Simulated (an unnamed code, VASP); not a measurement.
**Al2O3 (Corundum) in two plane-wave programs**

Aim: how closely do two programs agree when they are given the same cell, functional and k mesh? The cell is taken from a series of runs on this material, whose earlier steps may have relaxed, scaled, displaced or heated it; both programs get it as it stands.

Method: plane waves, with VASP 6.6.1 beside it; LDA, in the unnamed code.

### 1. The structure

It takes space group R-3c (No. 167, trigonal). The conventional cell has a = 4.716 Å, b = 4.716 Å, c = 12.855 Å, α = 90.00°, β = 90.00°, γ = 120.00°. Al has 6 O at 1.84 to 1.95 Å nearest. Nearest to O lie 4 Al at 1.84 to 1.95 Å. Farther neighbours and most contacts between anions are not listed.

Structure file:

```cif
data_structure
_symmetry_space_group_name_H-M 'R-3c:H'
_symmetry_Int_Tables_number 167
_cell_length_a 4.7162
_cell_length_b 4.7162
_cell_length_c 12.8548
_cell_angle_alpha 90.000
_cell_angle_beta 90.000
_cell_angle_gamma 120.000
_cell_volume 247.62
loop_
_atom_site_label
_atom_site_type_symbol
_atom_site_symmetry_multiplicity
_atom_site_Wyckoff_symbol
_atom_site_fract_x
_atom_site_fract_y
_atom_site_fract_z
_atom_site_occupancy
Al1 Al 12 c 0.66667 0.33333 0.18529 1
O1 O 18 e 0.63910 0.66667 0.41667 1
```

### 2. VASP: zone-centre phonons, LDA

Second derivatives magnify differences that forces hide, and they need a tight electronic threshold.

Lines of VASP's logs that name or quote its potential files are left out.

The input, INCAR:

```
SYSTEM = Al2O3
PREC = Accurate
ENCUT = 600
EDIFF = 1E-08
NELM = 120
ISMEAR = 0
SIGMA = 0.01
LREAL = .FALSE.
ALGO = Normal
GGA = PW92
NBANDS = 34
LORBIT = 11
LWAVE = .FALSE.
LCHARG = .FALSE.
ISIF = 2
IBRION = 8
LEPSILON = .TRUE.
LASPH = .TRUE.
GGA_COMPAT = .FALSE.
EFERMI = MIDGAP
KPAR = 2
```

The input, POSCAR:

```
Al2O3
1.0
    2.3581028925      1.3614513399      4.2849320579
   -2.3581028925      1.3614513399      4.2849320579
    0.0000000000     -2.7229026794      4.2849320581
Al O
4 6
Direct
    0.3519571758      0.3519571758      0.3519571758
    0.1480428242      0.1480428242      0.1480428242
    0.6480428242      0.6480428242      0.6480428242
    0.8519571758      0.8519571758      0.8519571758
    0.5557688243      0.9442311757      0.2500000000
    0.2500000000      0.5557688243      0.9442311757
    0.9442311757      0.2500000000      0.5557688243
    0.4442311757      0.0557688243      0.7500000000
    0.7500000000      0.4442311757      0.0557688243
    0.0557688243      0.7500000000      0.4442311757
```

The input, KPOINTS:

```
Automatic mesh
0
Gamma
6 6 6
0 0 0
```

PAW data sets: Al and O (LDA family, release 64).

Launch:

```console
$ mpirun -np 2 vasp_std
```

Output:

```text
[banner, memory and clock lines left out]
running    2 mpi-ranks, on    1 nodes
 distrk:  each k-point on    1 cores,    2 groups
 distr:  one band on    1 cores,    1 groups

 POSCAR found type information on POSCAR AlO
 POSCAR found :  2 types and      10 ions
|                                                                             |
|               ----> ADVICE to this user running VASP <----                  |
|                                                                             |
|     You enforced a specific xc type in the INCAR file but a different       |
|     [... a line on the potential file left out ...]
|     I HOPE YOU KNOW WHAT YOU ARE DOING!                                     |
|                                                                             |

 LDA part: xc-table for (Slater(with rela. corr.)+PW92), standard interpolation
 POSCAR, INCAR and KPOINTS ok, starting setup
 FFT: planning ... GRIDC
 FFT: planning ... GRID_SOFT
 FFT: planning ... GRID
 WAVECAR not read
 entering main loop
       N       E                     dE             d eps       ncg     rms          rms(c)
DAV:   1     0.241629936210E+03    0.24163E+03   -0.27863E+04  2176   0.152E+03
DAV:   2    -0.786708158935E+02   -0.32030E+03   -0.31042E+03  2762   0.309E+02
DAV:   3    -0.916467741293E+02   -0.12976E+02   -0.12938E+02  2798   0.635E+01
DAV:   4    -0.917416290097E+02   -0.94855E-01   -0.94795E-01  2744   0.624E+00
DAV:   5    -0.917425275360E+02   -0.89853E-03   -0.89833E-03  2764   0.609E-01    0.178E+01
DAV:   6    -0.833783380288E+02    0.83642E+01   -0.30128E+01  2648   0.294E+01    0.639E+00
DAV:   7    -0.832696443063E+02    0.10869E+00   -0.92739E-01  2624   0.474E+00    0.322E+00
DAV:   8    -0.831902344175E+02    0.79410E-01   -0.79000E-02  2694   0.211E+00    0.751E-01
DAV:   9    -0.831829859689E+02    0.72484E-02   -0.14388E-02  2800   0.633E-01    0.270E-01
DAV:  10    -0.831830374395E+02   -0.51471E-04   -0.48976E-04  2586   0.138E-01    0.638E-02
DAV:  11    -0.831830210961E+02    0.16343E-04   -0.12230E-04  2680   0.656E-02    0.265E-02
DAV:  12    -0.831830212081E+02   -0.11199E-06   -0.35349E-06  2710   0.130E-02    0.632E-03
DAV:  13    -0.831830209054E+02    0.30274E-06   -0.11643E-06  2632   0.638E-03    0.155E-03
DAV:  14    -0.831830209030E+02    0.24002E-08   -0.44899E-08  2472   0.128E-03
   1 F= -.83183021E+02 E0= -.83183021E+02  d E =0.000000E+00
 Linear response reoptimize wavefunctions to high precision
DAV:   1    -0.831830209032E+02   -0.22919E-09   -0.68341E-09  1974   0.414E-04
DAV:   2    -0.831830209033E+02   -0.68212E-10   -0.46445E-10  1438   0.130E-04
 Linear response G [H, r] |phi>, progress :
  Direction:   1
       N       E                     dE             d eps       ncg     rms
RMM:   1    -0.197302358620E+03   -0.19730E+03    0.12955E+02  5049   0.922E+01
RMM:   2    -0.170999345548E+03    0.26303E+02   -0.10624E+01  3761   0.185E+01
RMM:   3    -0.171057002761E+03   -0.57657E-01   -0.10616E-01  3932   0.182E+00
RMM:   4    -0.171058996404E+03   -0.19936E-02   -0.35013E-03  4088   0.235E-01
RMM:   5    -0.171059046668E+03   -0.50264E-04   -0.17367E-03  4128   0.432E-02
RMM:   6    -0.171059054137E+03   -0.74699E-05   -0.17659E-03  4178   0.206E-02
RMM:   7    -0.171059060713E+03   -0.65756E-05   -0.18316E-03  4189   0.182E-02
RMM:   8    -0.171059061768E+03   -0.10547E-05   -0.18472E-03  4111   0.180E-02
RMM:   9    -0.171059052823E+03    0.89443E-05   -0.17624E-03  3941   0.180E-02
RMM:  10    -0.171059044160E+03    0.86635E-05   -0.15857E-03  3925   0.181E-02
 Linear response G [H, r] |phi>, progress :
  Direction:   2
       N       E                     dE             d eps       ncg     rms
RMM:   1    -0.199335803012E+03   -0.19934E+03    0.12233E+02  5020   0.925E+01
RMM:   2    -0.172967113664E+03    0.26369E+02   -0.10726E+01  3760   0.185E+01
RMM:   3    -0.173014620066E+03   -0.47506E-01   -0.10687E-01  3914   0.180E+00
RMM:   4    -0.173015954140E+03   -0.13341E-02   -0.19177E-03  4091   0.232E-01
RMM:   5    -0.173015974375E+03   -0.20235E-04    0.51631E-05  4143   0.417E-02
RMM:   6    -0.173015972331E+03    0.20441E-05    0.11388E-04  4181   0.199E-02
RMM:   7    -0.173015969715E+03    0.26159E-05    0.13931E-04  4183   0.176E-02
RMM:   8    -0.173015967236E+03    0.24795E-05    0.15515E-04  4103   0.174E-02
RMM:   9    -0.173015971144E+03   -0.39081E-05    0.79055E-05  3914   0.174E-02
RMM:  10    -0.173015967665E+03    0.34782E-05    0.23005E-04  3889   0.175E-02
 Linear response G [H, r] |phi>, progress :
  Direction:   3
       N       E                     dE             d eps       ncg     rms
RMM:   1    -0.197196907034E+03   -0.19720E+03    0.12470E+02  4898   0.924E+01
RMM:   2    -0.171977131792E+03    0.25220E+02   -0.10035E+01  3789   0.178E+01
RMM:   3    -0.172022178984E+03   -0.45047E-01   -0.99167E-02  3861   0.174E+00
[...]
RMM:   9    -0.538046185529E+00    0.43290E-05    0.31736E-08  8866   0.117E-03    0.117E-04
RMM:  10    -0.538047054969E+00   -0.86944E-06   -0.42304E-07  8194   0.898E-04    0.255E-05
RMM:  11    -0.538047166744E+00   -0.11178E-06   -0.44612E-07  7093   0.866E-04    0.489E-06
 change of polarisation eV/A/(eV/A) component  2 :    -0.015     1.012     0.000
 dielectric tensor                  component  2 :    -0.033     3.219     0.000
[...]
RMM:   6    -0.853337543052E-02    0.94819E-06    0.36399E-06  5117   0.417E-03    0.160E-03
RMM:   7    -0.853119233839E-02    0.21831E-05    0.32457E-06  5143   0.152E-03    0.496E-04
RMM:   8    -0.853179412752E-02   -0.60179E-06   -0.32912E-08  5187   0.616E-04    0.174E-04
RMM:   9    -0.853176756593E-02    0.26562E-07   -0.73759E-07  5173   0.231E-04    0.413E-05
RMM:  10    -0.853180990367E-02   -0.42338E-07    0.28415E-07  5211   0.134E-04    0.182E-05
RMM:  11    -0.853179092913E-02    0.18975E-07    0.31924E-07  5220   0.103E-04    0.317E-06
RMM:  12    -0.853180333196E-02   -0.12403E-07    0.37389E-07  5257   0.914E-05    0.142E-06
RMM:  13    -0.853180629283E-02   -0.29609E-08    0.28611E-07  5203   0.892E-05    0.617E-07
RMM:  14    -0.853181426584E-02   -0.79730E-08    0.13046E-07  5079   0.879E-05    0.242E-07
RMM:  15    -0.853183699738E-02   -0.22732E-07    0.17193E-08  5109   0.873E-05    0.706E-08
 first order change of Fermi-energy   0.23069E-01
 force on displaced ion       1 direction 3 :   0.000  -0.000 -19.902
 Born effective charge ion    1 direction 3 :   0.000   0.000   2.907
 Linear response progress:
  Degree of freedom:   3/  5
       N       E                     dE             d eps       ncg     rms          rms(c)
RMM:   1    -0.369134814583E+00   -0.36913E+00    0.39005E-01  8772   0.303E+00
RMM:   2    -0.364391811389E+00    0.47430E-02   -0.66366E-03  8011   0.400E-01    0.179E-01
RMM:   3    -0.365359311899E+00   -0.96750E-03   -0.13184E-03  7458   0.167E-01    0.886E-02
RMM:   4    -0.367239437611E+00   -0.18801E-02   -0.11738E-03  7858   0.147E-01    0.187E-02
RMM:   5    -0.367242934309E+00   -0.34967E-05   -0.40383E-05  8651   0.290E-02    0.660E-03
RMM:   6    -0.367288786578E+00   -0.45852E-04   -0.11917E-06  8858   0.529E-03    0.128E-03
RMM:   7    -0.367291627454E+00   -0.28409E-05   -0.15214E-07  8846   0.122E-03    0.629E-04
RMM:   8    -0.367293601705E+00   -0.19743E-05   -0.26797E-07  8869   0.793E-04    0.167E-04
RMM:   9    -0.367292476745E+00    0.11250E-05   -0.73692E-07  8825   0.587E-04    0.795E-05
RMM:  10    -0.367292929547E+00   -0.45280E-06   -0.24643E-06  8907   0.556E-04    0.261E-05
RMM:  11    -0.367292744162E+00    0.18539E-06   -0.15111E-06  9002   0.552E-04    0.515E-06
RMM:  12    -0.367292788436E+00   -0.44274E-07   -0.57356E-07  9118   0.541E-04    0.252E-06
RMM:  13    -0.367292769596E+00    0.18840E-07   -0.48126E-07  9234   0.539E-04    0.745E-07
RMM:  14    -0.367292776908E+00   -0.73125E-08   -0.22116E-07  9315   0.535E-04    0.586E-07
RMM:  15    -0.367292774313E+00    0.25946E-08   -0.24779E-07  9396   0.533E-04    0.160E-07
RMM:  16    -0.367292774512E+00   -0.19820E-09   -0.25665E-07  9520   0.532E-04    0.215E-07
RMM:  17    -0.367292774194E+00    0.31772E-09   -0.27441E-07  9725   0.531E-04    0.104E-07
RMM:  18    -0.367292774206E+00   -0.11964E-10   -0.22670E-07  9871   0.531E-04    0.121E-07
RMM:  19    -0.367292774099E+00    0.10676E-09   -0.19073E-07 10044   0.530E-04    0.813E-08
 first order change of Fermi-energy   0.39921E+00
 force on displaced ion       5 direction 1 : -19.184  -0.000  -0.000
 Born effective charge ion    5 direction 1 :  -2.055   0.000   0.000
 Linear response progress:
  Degree of freedom:   4/  5
       N       E                     dE             d eps       ncg     rms          rms(c)
RMM:   1    -0.368983395308E+00   -0.36898E+00    0.36287E-01 14721   0.299E+00
RMM:   2    -0.364374382043E+00    0.46090E-02   -0.59947E-03 13016   0.384E-01    0.175E-01
RMM:   3    -0.365365709287E+00   -0.99133E-03   -0.11897E-03 12135   0.160E-01    0.867E-02
RMM:   4    -0.367239405400E+00   -0.18737E-02   -0.11111E-03 12796   0.145E-01    0.175E-02
RMM:   5    -0.367198694559E+00    0.40711E-04   -0.40987E-05 14251   0.300E-02    0.452E-03
RMM:   6    -0.367261773962E+00   -0.63079E-04   -0.10137E-06 14567   0.491E-03    0.150E-03
RMM:   7    -0.367250670513E+00    0.11103E-04   -0.12757E-07 14550   0.186E-03    0.728E-04
RMM:   8    -0.367258620881E+00   -0.79504E-05   -0.20007E-07 14631   0.108E-03    0.168E-04
RMM:   9    -0.367258426890E+00    0.19399E-06   -0.14567E-09 14643   0.590E-04    0.810E-05
RMM:  10    -0.367258455578E+00   -0.28688E-07   -0.10990E-06 14717   0.571E-04    0.115E-05
RMM:  11    -0.367258452674E+00    0.29036E-08    0.65628E-09 14908   0.562E-04    0.596E-06
 first order change of Fermi-energy  -0.12435E-04
 force on displaced ion       5 direction 2 :  -0.001 -19.649   6.407
 Born effective charge ion    5 direction 2 :   0.000  -1.860   0.334
 Linear response progress:
  Degree of freedom:   5/  5
       N       E                     dE             d eps       ncg     rms          rms(c)
RMM:   1    -0.369494246875E+00   -0.36949E+00    0.36481E-01 14538   0.298E+00
RMM:   2    -0.365183783067E+00    0.43105E-02   -0.60667E-03 13298   0.385E-01    0.172E-01
RMM:   3    -0.366214986965E+00   -0.10312E-02   -0.11856E-03 12064   0.159E-01    0.854E-02
RMM:   4    -0.368085710288E+00   -0.18707E-02   -0.10992E-03 12897   0.141E-01    0.184E-02
RMM:   5    -0.368055431875E+00    0.30278E-04   -0.53990E-05 13878   0.338E-02    0.500E-03
RMM:   6    -0.368152391905E+00   -0.96960E-04   -0.56695E-06 14481   0.904E-03    0.160E-03
RMM:   7    -0.368153077616E+00   -0.68571E-06   -0.26346E-07 14481   0.173E-03    0.500E-04
RMM:   8    -0.368155748505E+00   -0.26709E-05   -0.19662E-07 14594   0.731E-04    0.196E-04
RMM:   9    -0.368155654444E+00    0.94061E-07   -0.38896E-07 14612   0.583E-04    0.373E-05
RMM:  10    -0.368155594565E+00    0.59879E-07   -0.34399E-06 14707   0.556E-04    0.144E-05
RMM:  11    -0.368155565567E+00    0.28998E-07    0.82477E-08 14850   0.550E-04    0.284E-06
RMM:  12    -0.368155591703E+00   -0.26136E-07   -0.54566E-07 14980   0.546E-04    0.941E-07
RMM:  13    -0.368155597536E+00   -0.58333E-08   -0.50466E-07 15216   0.544E-04    0.435E-07
RMM:  14    -0.368155598397E+00   -0.86117E-09   -0.12378E-07 15259   0.541E-04    0.242E-07
RMM:  15    -0.368155597924E+00    0.47312E-09   -0.22046E-07 15645   0.540E-04    0.149E-07
RMM:  16    -0.368155597849E+00    0.74934E-10   -0.11565E-07 15833   0.538E-04    0.132E-07
RMM:  17    -0.368155597545E+00    0.30410E-09   -0.97886E-08 16149   0.537E-04    0.872E-08
 first order change of Fermi-energy   0.28378E-04
 force on displaced ion       5 direction 3 :   0.001   6.409 -16.634
 Born effective charge ion    5 direction 3 :  -0.000   0.243  -1.938
 Born effective charges drift removed
 Linear response finished
```

(Continued in part 2 of 3.)

[Lines on the potential files, build, host, timing and source positions are cut from VASP's logs without a mark.]

[Logs are printed without paths, hosts, clocks, repeated set-up lines and the standing remarks that a program may print on its own settings, such as how far it seeks lower states.]

[Hosts, paths, dates, database ids (printed as entryN), source tags and the programs' standing remarks are cut or masked in the printed files.]

[VASP runs that did not converge can be left out without a line of their own.]
